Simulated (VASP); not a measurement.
# Ta2O5 (C2) in VASP: notebook

Runs on Ta2O5. Level: r2SCAN. Tasks: single point.

All numbers are computed with VASP 6.6.1; they aren't measurements. Logs are shortened: lines on timing, memory, paths and dates and some standing lists are left out, and cuts for length are marked.

## (1) The cell of the first run

The structure is monoclinic, space group C2 (No. 5). The conventional cell has a = 6.028 Å, b = 5.129 Å, c = 5.768 Å, α = 90.00°, β = 118.22°, γ = 90.00°. Ta (site symmetry 1) has 7 O at 1.88 to 2.39 Å within 2.5 Å. O (site symmetry 1) has 3 Ta at 1.91 to 2.38 Å and 5 O at 2.28 to 2.58 Å within 2.6 Å. O (site symmetry 1) has 2 Ta at 1.88 to 1.98 Å and 6 O at 2.43 to 2.67 Å within 2.7 Å. Within 2.8 Å of O (site symmetry 2) lie 4 Ta at 2.13 to 2.39 Å and 6 O at 2.29 to 2.66 Å.

## (2) Single point, r2SCAN (atoms displaced along a vibrational mode)

Input file POSCAR:

```
Ta2O5
1.0
    3.0140615553     -2.5646497160      0.0080547645
    3.0140615553      2.5646497160      0.0080547645
   -2.7406136253      0.0000000000      5.0749196123
Ta O
2 5
Direct
    0.2261606649      0.1482347712      0.2869467764
    0.8517652288      0.7738393351      0.7130532236
    0.6299076632      0.2087274799      0.6431857084
    0.2185228799      0.1407918747      0.9577302586
    0.2868750784      0.7131249216      0.5000000000
    0.8592081253      0.7814771201      0.0422697414
    0.7912725201      0.3700923368      0.3568142916
```

Input file INCAR.step1:

```
PREC = Accurate
ENCUT = 520
ISMEAR = 0
SIGMA = 0.05
LREAL = F
LASPH = T
NELM = 80
NBANDS = 35
GGA = PE
ALGO = Normal
EDIFF = 1E-4
LWAVE = T
LCHARG = F
```

Input file INCAR.step2:

```
PREC = Accurate
ENCUT = 520
EDIFF = 1E-6
ISMEAR = 0
SIGMA = 0.05
LREAL = F
LASPH = T
NELM = 80
ALGO = Normal
ISIF = 2
LWAVE = F
LCHARG = F
METAGGA = R2SCAN
LMIXTAU = T
NBANDS = 35
ISTART = 1
```

Input file KPOINTS:

```
Automatic mesh
0
Gamma
  6 6 6
```

Potentials or basis: VASP PAW PBE potentials, release 64 (Ta_pv, O).

Run with:

```sh
$ cat potpaw_PBE.64/Ta_pv/POTCAR potpaw_PBE.64/O/POTCAR > POTCAR
$ cp INCAR.step1 INCAR
$ mpirun -np 1 vasp_std > vasp.out
$ cp INCAR.step2 INCAR
$ mpirun -np 1 vasp_std > vasp.out
```

OUTCAR:

```text
PREC = Accurate
   ENCUT = 520
   EDIFF = 1E-6
   ISMEAR = 0
   LREAL = F
   LASPH = T
   NELM = 80
   ISIF = 2
   METAGGA = R2SCAN
   ISTART = 1

 ion  position               nearest neighbor table
   1  0.226  0.148  0.287-   4 1.88   7 1.91   6 1.98   3 2.06   5 2.13   7 2.38   5 2.39   2 3.00
                             2 3.38   2 3.38   2 3.39
   2  0.852  0.774  0.713-   6 1.88   3 1.91   4 1.98   7 2.06   5 2.13   3 2.38   5 2.39   1 3.00
                             1 3.38   1 3.38   1 3.39
   3  0.630  0.209  0.643-   2 1.91   1 2.06   2 2.38
   4  0.219  0.141  0.958-   1 1.88   2 1.98
   5  0.287  0.713  0.500-   2 2.13   1 2.13   2 2.39   1 2.39
   6  0.859  0.781  0.042-   2 1.88   1 1.98
   7  0.791  0.370  0.357-   1 1.91   2 2.06   1 2.38

  LATTYP: Found a base centered monoclinic cell.
 ALAT       =     6.0281446361
 B/A-ratio  =     0.8508918982
 C/A-ratio  =     0.9567867228
 COS(beta)  =    -0.4728168814

  Lattice vectors:

 A1 = (   3.0140615553,  -2.5646497160,   0.0080547645)
 A2 = (   3.0140615553,   2.5646497160,   0.0080547645)
 A3 = (  -2.7406136253,   0.0000000000,   5.0749196123)

Analysis of symmetry for initial positions (statically):
=====================================================================
 Subroutine PRICEL returns:
 Original cell was already a primitive cell.

 Routine SETGRP: Setting up the symmetry group for a
 base centered monoclinic supercell.

 Subroutine GETGRP returns: Found  2 space group operations
 (whereof  2 operations were pure point group operations)
 out of a pool of  4 trial point group operations.

The static configuration has the point symmetry C_2 .

Analysis of symmetry for dynamics (positions and initial velocities):
=====================================================================
 Subroutine PRICEL returns:
 Original cell was already a primitive cell.

 Routine SETGRP: Setting up the symmetry group for a
 base centered monoclinic supercell.

 Subroutine GETGRP returns: Found  2 space group operations
 (whereof  2 operations were pure point group operations)
 out of a pool of  4 trial point group operations.

The dynamic configuration has the point symmetry C_2 .

 Subroutine INISYM returns: Found  2 space group operations
 (whereof  2 operations are pure point group operations),
 and found     1 'primitive' translations

----------------------------------------------------------------------------------------

                                     Primitive cell

  volume of cell :      78.5716

  direct lattice vectors                    reciprocal lattice vectors
     3.014061555 -2.564649716  0.008054765     0.165650051 -0.194958398  0.089456154
     3.014061555  2.564649716  0.008054765     0.165650051  0.194958398  0.089456154
    -2.740613625  0.000000000  5.074919612    -0.000525830  0.000000000  0.196763492

  length of vectors
     3.957532072  3.957532072  5.767648751     0.271018671  0.271018671  0.196764194

  position of ions in fractional coordinates (direct lattice)
     0.226160665  0.148234771  0.286946776
     0.851765229  0.773839335  0.713053224
     0.629907663  0.208727480  0.643185708
     0.218522880  0.140791875  0.957730259
     0.286875078  0.713124922  0.500000000
     0.859208125  0.781477120  0.042269741
     0.791272520  0.370092337  0.356814292

  ion indices of the primitive-cell ions
   primitive index   ion index
                 1           1
                 2           2
                 3           3
                 4           4
                 5           5
                 6           6
                 7           7

----------------------------------------------------------------------------------------

 KPOINTS: Automatic mesh

Automatic generation of k-mesh.
 Grid dimensions read from file:
 generate k-points for:    6    6    6

 Generating k-lattice:

  Cartesian coordinates                     Fractional coordinates (reciprocal lattice)
     0.027608342 -0.032493066  0.014909359     0.166666667  0.000000000 -0.000000000
     0.027608342  0.032493066  0.014909359     0.000000000  0.166666667 -0.000000000
    -0.000087638  0.000000000  0.032793915     0.000000000  0.000000000  0.166666667

  Length of vectors
     0.045169778  0.045169778  0.032794032

  Shift w.r.t. Gamma in fractional coordinates (k-lattice)
     0.000000000  0.000000000  0.000000000

 Subroutine IBZKPT returns following result:
 ===========================================

 Found     68 irreducible k-points:

 Following reciprocal coordinates:
            Coordinates               Weight
  0.000000  0.000000  0.000000      1.000000
  0.166667  0.000000  0.000000      4.000000
  0.333333  0.000000  0.000000      4.000000
  0.500000  0.000000  0.000000      2.000000
  0.166667  0.166667  0.000000      2.000000
  0.333333  0.166667  0.000000      4.000000
[... 16 lines left out ...]
 -0.333333  0.166667  0.166667      4.000000
 -0.166667  0.166667  0.166667      4.000000
 [... further k-points ...]
   k-points           NKPTS =     68   k-points in BZ     NKDIM =     68   number of bands    NBANDS=     35
   number of dos      NEDOS =    301   number of ions     NIONS =      7
   total plane-waves  NPLWV =  43200
   dimension x,y,z NGX =    30 NGY =   30 NGZ =   48
   dimension x,y,z NGXF=    60 NGYF=   60 NGZF=   96
   ions per type =               2   5
   NGX,Y,Z   is equivalent  to a cutoff of  12.60, 12.60, 13.84 a.u.
   NGXF,Y,Z  is equivalent  to a cutoff of  25.20, 25.20, 27.67 a.u.
 SYSTEM =  unknown system
   PREC   = accura    normal or accurate (medium, high low for compatibility)
   ISTART =      1    job   : 0-new  1-cont  2-samecut
   ICHARG =      0    charge: 1-file 2-atom 10-const
   ISPIN  =      1    spin polarized calculation?
   LNONCOLLINEAR =      F non collinear calculations
   LSORBIT =      F    spin-orbit coupling
   LASPH  =      T    aspherical Exc in radial PAW
   ENCUT  =  520.0 eV  38.22 Ry    6.18 a.u.   7.36  7.36 10.72*2*pi/ulx,y,z
   NELM   =     80;   NELMIN=  2; NELMDL=  0     # of ELM steps
   EDIFF  = 0.1E-05   stopping-criterion for ELM
   LREAL  =      F    real-space projection
   EDIFFG = 0.1E-04   stopping-criterion for IOM
   NSW    =      0    number of steps for IOM
   IBRION =     -1    ionic relax: 0-MD 1-quasi-New 2-CG
   NFREE  =      0    steps in history (QN), initial steepest desc. (CG)
   ISIF   =      2    stress and relaxation
   ISYM   =      2    0-nonsym 1-usesym 2-fastsym
   POTIM  = 0.5000    time-step for ionic-motion
   TEBEG  =    0.0;   TEEND  =   0.0 temperature during run
   PSTRESS=    0.0 pullay stress
   NELECT =      52.0000    total number of electrons
   NUPDOWN=      -1.0000    fix difference up-down
   EMIN   =  10.00;   EMAX   =-10.00  energy-range for DOS
   EFERMI =   0.00;   METHOD = LEGACY
   ISMEAR =     0;   SIGMA  =   0.05  broadening in eV -4-tet -1-fermi 0-gaus
   EFERMI_NEDOS =   21; number of points for ismear=-14 and -15
   IALGO  =     38    algorithm
   IMIX   =      4    mixing-type and parameters
     AMIX     =   0.40;   BMIX     =  1.00
     AMIX_MAG =   1.60;   BMIX_MAG =  1.00
  volume/ion in A,a.u.               =      11.22        75.75
  Fermi-wavevector in a.u.,A,eV,Ry     =   1.426661  2.695998 27.692768  2.035361
  Thomas-Fermi vector in A             =   2.546914
   LORBIT       =      0    0 simple, 1 ext, 2 COOP (PROOUT), +10 PAW based schemes
   METAGGA = R2SCAN    functional components
   LHFCALC =     F    Hartree Fock is set to
   AEXX    =    0.0000 exact exchange contribution
   IVDW    =     0    specifies the selected vdW correction
   LEPSILON=     F    determine dielectric tensor
   LRPA    =     F    only Hartree local field effects (RPA)
 non-spin polarized calculation
 Gauss-broadening in eV      SIGMA  =   0.05
  energy-cutoff  :      520.00
  volume of cell :       78.57
 maximum number of plane-waves:      2136
 NGX is ok and might be reduce to    30
   NGX = 15   NGY = 15   NGZ = 21

 number of electron      52.0000000 magnetization

 Free energy of the ion-electron system (eV)
  ---------------------------------------------------
  ext. energy  EPLUGINS =         0.00000000
  ---------------------------------------------------
  free energy    TOTEN  =      -145.58352213 eV

  energy without entropy =     -145.58352213  energy(sigma->0) =     -145.58352213

 E-fermi :   3.2160     XC(G=0): -12.1122

 val. band max:        2.9353796546   @ k =   0.0000   0.0000   0.0000
 cond. band min:       5.7323522937   @ k =   0.5000   0.0000   0.0000
 fundamental gap:      2.7969726391
 Fermi energy:         3.2160497925

 k-point     1 :       0.0000    0.0000    0.0000
  band No.  band energies     occupation
      1     -33.3073      2.00000
      2     -33.0673      2.00000
      3     -32.9399      2.00000
      4     -32.9311      2.00000
      5     -32.8469      2.00000
      6     -32.6768      2.00000
[... 27 lines left out ...]
     34       9.7993      0.00000
     35      10.8683      0.00000

 k-point     2 :       0.1667    0.0000    0.0000
  band No.  band energies     occupation
      1     -33.2901      2.00000
      2     -33.0717      2.00000
      3     -32.9513      2.00000
      4     -32.9390      2.00000
      5     -32.8444      2.00000
      6     -32.6968      2.00000
[... 27 lines left out ...]
     34       9.8205      0.00000
     35      10.7319      0.00000

 k-point     3 :       0.3333    0.0000    0.0000
  band No.  band energies     occupation
      1     -33.2531      2.00000
      2     -33.0740      2.00000
      3     -32.9794      2.00000
      4     -32.9602      2.00000
      5     -32.8352      2.00000
      6     -32.7395      2.00000
[... 27 lines left out ...]
     34      10.1117      0.00000
     35      10.7158      0.00000
[... 723 lines left out ...]
 k-point    23 :      -0.3333    0.1667    0.1667
  band No.  band energies     occupation
      1     -33.2795      2.00000
      2     -33.0767      2.00000
      3     -33.0058      2.00000
      4     -32.9334      2.00000
      5     -32.8783      2.00000
      6     -32.6856      2.00000
[... 27 lines left out ...]
     34      10.1053      0.00000
     35      10.6374      0.00000

 k-point    24 :      -0.1667    0.1667    0.1667
  band No.  band energies     occupation
      1     -33.2754      2.00000
      2     -33.0707      2.00000
      3     -32.9783      2.00000
      4     -32.9393      2.00000
      5     -32.8533      2.00000
      6     -32.7003      2.00000
[... 27 lines left out ...]
     34      10.1440      0.00000
     35      10.7797      0.00000

 [... further k-points ...]

------------------------ aborting loop because EDIFF is reached ----------------------------------------

  FORCE on cell =-STRESS in cart. coord.  units (eV):
  Direction    XX          YY          ZZ          XY          YZ          ZX
  --------------------------------------------------------------------------------------
  -------------------------------------------------------------------------------------
  Total        0.2358326      1.0921830      2.9475782      0.0000000      0.0000000      0.3354139
  in kB        4.8089326     22.2710322     60.1049537      0.0000000      0.0000000      6.8395248
  external PRESSURE =      29.0616395 kB  Pullay stress =       0.0000000 kB

 VOLUME and BASIS-vectors are now :
 -----------------------------------------------------------------------------
  energy-cutoff  :      520.00
  volume of cell :       78.57
      direct lattice vectors                 reciprocal lattice vectors
     3.014061555 -2.564649716  0.008054765     0.165650051 -0.194958398  0.089456154
     3.014061555  2.564649716  0.008054765     0.165650051  0.194958398  0.089456154
    -2.740613625  0.000000000  5.074919612    -0.000525830  0.000000000  0.196763492

 POSITION                                       TOTAL-FORCE (eV/Angst)
 -----------------------------------------------------------------------------------
      0.34204     -0.19985      1.45925         0.144473      0.175063      1.690072
      2.94547     -0.19985      3.63178        -0.144473      0.175063     -1.690072
      0.76497     -1.08018      3.27087         0.126505      0.151696      0.092970
     -1.54177     -0.19935      4.86330         0.043224     -0.461084     -0.036985
      1.64375      1.09318      2.54551        -0.000000      0.268651      0.000000
      4.82928     -0.19935      0.22773        -0.043224     -0.461084      0.036985
      2.52254     -1.08018      1.82016        -0.126505      0.151696     -0.092970
 -----------------------------------------------------------------------------------
    total drift:                                0.000000     -0.000827     -0.000000

  FREE ENERGIE OF THE ION-ELECTRON SYSTEM (eV)
  ---------------------------------------------------
  free  energy   TOTEN  =      -145.5835221262 eV

  energy  without entropy=     -145.5835221262  energy(sigma->0) =     -145.58352213
```

Wall time 21 min (1 thread of Intel Xeon 8259CL, shared host); peak memory 0.31 GiB.

Results:

```yaml
Free_energy: -145.5835 eV
Pressure: 2.9 GPa
Largest_force: 1.705 eV/Å
Band_gap_on_the_k_mesh: 2.80 eV (least direct gap 3.25 eV)
```

Forces on the atoms (eV/Å):
```
Ta   0.144  0.175  1.690
Ta  -0.144  0.175 -1.690
O    0.127  0.152  0.093
O    0.043 -0.461 -0.037
O    0.000  0.269  0.000
O   -0.043 -0.461  0.037
O   -0.127  0.152 -0.093
```

Stress tensor (GPa, compression positive):
```
0.48 0.00 0.68
0.00 2.23 0.00
0.68 0.00 6.01
```

Levels at points of the mesh, in eV from the valence-band top:
```
           k point  band 23  band 24  band 25  band 26  band 27  band 28  band 29  band 30
(0.00, 0.00, 0.00)    -2.15    -1.52    -1.22     0.00     3.73     4.21     4.46     4.65
(0.50, 0.00, 0.00)    -1.86    -1.03    -0.85    -0.70     2.80     4.17     4.80     4.95
(0.50, 0.50, 0.00)    -1.52    -1.44    -0.61    -0.22     3.38     3.60     3.97     5.17
(0.00, 0.00, 0.50)    -1.73    -1.13    -1.13    -0.79     4.27     4.40     4.44     5.20
(0.50, 0.00, 0.50)    -1.70    -1.43    -1.09    -0.74     3.73     4.13     4.49     5.07
(0.50, 0.50, 0.50)    -1.83    -1.36    -0.46    -0.32     3.47     3.60     4.18     4.65
```

Caveat: the cell differs from its parent crystal (atoms displaced along a vibrational mode); the PAW data sets were made with another functional, which shifts forces and pressure a little; spin-orbit coupling is left out, which moves the levels of the heavy elements. A k mesh can miss the band edges.

## (3) Single point, r2SCAN (atoms displaced along a vibrational mode)

Input file POSCAR:

```
Ta2O5
1.0
    3.0140615553     -2.5646497160      0.0080547645
    3.0140615553      2.5646497160      0.0080547645
   -2.7406136253      0.0000000000      5.0749196123
Ta O
2 5
Direct
    0.2299284475      0.1566341934      0.2988971575
    0.8433658066      0.7700715525      0.7011028425
    0.6354694612      0.2228499857      0.6512970426
    0.2498599152      0.0935985294      0.9610931530
    0.2692890141      0.7307109859      0.5000000000
    0.9064014706      0.7501400848      0.0389068470
    0.7771500143      0.3645305388      0.3487029574
```

Input file INCAR.step1:

```
PREC = Accurate ; ENCUT = 520
ISMEAR = 0 ; SIGMA = 0.05
LREAL = F ; LASPH = T
NELM = 60 ; NBANDS = 35
GGA = PE ; ALGO = Normal
EDIFF = 1E-4 ; LWAVE = T
LCHARG = F
```

Input file INCAR.step2:

```
PREC = Accurate ; ENCUT = 520
EDIFF = 1E-7 ; ISMEAR = 0
SIGMA = 0.05 ; LREAL = F
LASPH = T ; NELM = 60
ALGO = Normal ; ISIF = 2
LWAVE = F ; LCHARG = F
METAGGA = R2SCAN ; LMIXTAU = T
NBANDS = 35 ; ISTART = 1
```

Input file KPOINTS:

```
regular mesh
0
Gamma
  6 6 6
```

Potentials or basis: VASP PAW PBE potentials, release 64 (Ta_pv, O).

Run with:

```sh
$ cat potpaw_PBE.64/Ta_pv/POTCAR potpaw_PBE.64/O/POTCAR > POTCAR
$ cp INCAR.step1 INCAR
$ mpirun -np 1 vasp_std > vasp.out
$ cp INCAR.step2 INCAR
$ mpirun -np 1 vasp_std > vasp.out
```

It took 20 min on 1 thread of Intel Xeon 8259CL, shared host; peak memory 0.31 GiB.

The run converged. Its results:

* Free energy: -145.6466 eV
* Pressure: 0.8 GPa
* Largest force: 1.114 eV/Å
* Band gap on the k mesh: 2.78 eV (least direct gap 3.12 eV)

Forces on the atoms (eV/Å):
```
Ta  -0.058 -0.303 -1.071
Ta   0.058 -0.303  1.071
O   -0.017  0.044 -0.040
O    0.255  0.311 -0.123
O    0.000 -0.105  0.000
O   -0.255  0.311  0.123
O    0.017  0.044  0.040
```

Stress tensor (GPa, compression positive):
```
2.19 0.00 0.06
0.00 0.15 0.00
0.06 0.00 0.00
```

Levels at points of the mesh, in eV from the valence-band top:
| k point | band 23 | band 24 | band 25 | band 26 | band 27 | band 28 | band 29 | band 30 |
| --- | --- | --- | --- | --- | --- | --- | --- | --- |
| (0.00, 0.00, 0.00) | -1.63 | -1.49 | -0.84 | -0.05 | 3.97 | 4.24 | 4.51 | 5.14 |
| (0.50, 0.00, 0.00) | -1.60 | -1.07 | -0.57 | -0.50 | 2.78 | 4.17 | 4.37 | 5.12 |
| (0.50, 0.50, 0.00) | -1.48 | -0.79 | -0.38 | -0.08 | 3.04 | 3.34 | 4.49 | 5.22 |
| (0.00, 0.00, 0.50) | -1.95 | -1.19 | -0.98 | -0.44 | 4.36 | 4.48 | 4.61 | 4.96 |
| (0.50, 0.00, 0.50) | -1.66 | -1.28 | -1.13 | -0.30 | 3.49 | 4.09 | 4.57 | 5.26 |
| (0.50, 0.50, 0.50) | -1.80 | -0.74 | -0.73 | 0.00 | 3.19 | 3.75 | 3.79 | 4.79 |

Caveat: the cell differs from its parent crystal (atoms displaced along a vibrational mode); the PAW data sets were made with another functional, which shifts forces and pressure a little; spin-orbit coupling is left out, which moves the levels of the heavy elements. A k mesh can miss the band edges.
